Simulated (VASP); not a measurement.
# MnAlGe: electric field gradients with PBE

MnAlGe:

```
Mn Al Ge
1.0
     3.91400    0.00000    0.00000
     0.00000    3.91400    0.00000
     0.00000    0.00000    5.93300
Mn Al Ge
2 2 2
Direct
  0.00000 0.00000 0.00000
  0.50000 0.50000 0.00000
  0.50000 0.00000 0.72700
  0.00000 0.50000 0.27300
  0.50000 0.00000 0.28000
  0.00000 0.50000 0.72000
```

```json
{
 "Program": "VASP 6.6.1",
 "Task": "electric field gradients",
 "Functional": "PBE",
 "Potentials or basis": "VASP PAW PBE potentials, release 64 (Mn_pv, Al, Ge_d)",
 "Cutoff": "520 eV",
 "k mesh": "7 × 7 × 5",
 "Occupations": "fermi-dirac, width 0.05 eV",
 "Spin": "collinear spin, typed start",
 "Starting moments": "[4.0, 4.0, 0.0, 0.0, 0.0, 0.0] μB",
 "Dipole correction": "no",
 "Further INCAR settings": "ALGO = Normal; EDIFF = 1e-08; NBANDS = 43"
}
```

The pressure is -1.1 GPa. The largest force is 0.895 eV/Å, the band gap on the k mesh is none (metal or under the smearing width) and the net moment is 3.46 μB per cell. The site moments are Mn +1.80; Al -0.02; Ge -0.06 μB and the valence electrons inside the program's atomic spheres are Mn 11.84; Al 0.79; Ge 12.41.

Forces in eV/Å, atoms in the order of the input:
```
Mn   0.000  0.000  0.000
Mn   0.000  0.000  0.000
Al   0.000  0.000 -0.895
Al   0.000  0.000  0.895
Ge   0.000  0.000  0.235
Ge   0.000  0.000 -0.235
```

Stress tensor (GPa, compression positive):
```
-0.32  0.00  0.00
 0.00 -0.32  0.00
 0.00  0.00 -2.56
```

Levels at points of the mesh, in eV from the Fermi level:
Spin up:
| k point | band 28 | band 29 | band 30 | band 31 | band 32 | band 33 | band 34 | band 35 | band 36 | band 37 |
| --- | --- | --- | --- | --- | --- | --- | --- | --- | --- | --- |
| (0.00, 0.00, 0.00) | -1.43 | -1.39 | -1.39 | -0.90 | 0.43 | 0.71 | 2.71 | 2.71 | 3.32 | 3.92 |
Spin down:
| k point | band 25 | band 26 | band 27 | band 28 | band 29 | band 30 | band 31 | band 32 |
| --- | --- | --- | --- | --- | --- | --- | --- | --- |
| (0.00, 0.00, 0.00) | -2.05 | -1.19 | -0.77 | -0.74 | 0.42 | 0.42 | 0.67 | 1.51 |

Electric field gradients, principal values (V/Å²):
```
atom     Vxx     Vyy      Vzz
1 Mn   2.581   2.581   -5.163
2 Mn   2.581   2.581   -5.163
3 Al   5.547   5.547  -11.095
4 Al   5.547   5.547  -11.095
5 Ge  34.218  34.218  -68.437
6 Ge  34.218  34.218  -68.437
```

It took 4.2 min on 1 thread of Intel(R) Xeon(R) Platinum 8488C (Sapphire Rapids), on a shared host, peak memory 0.33 GiB.
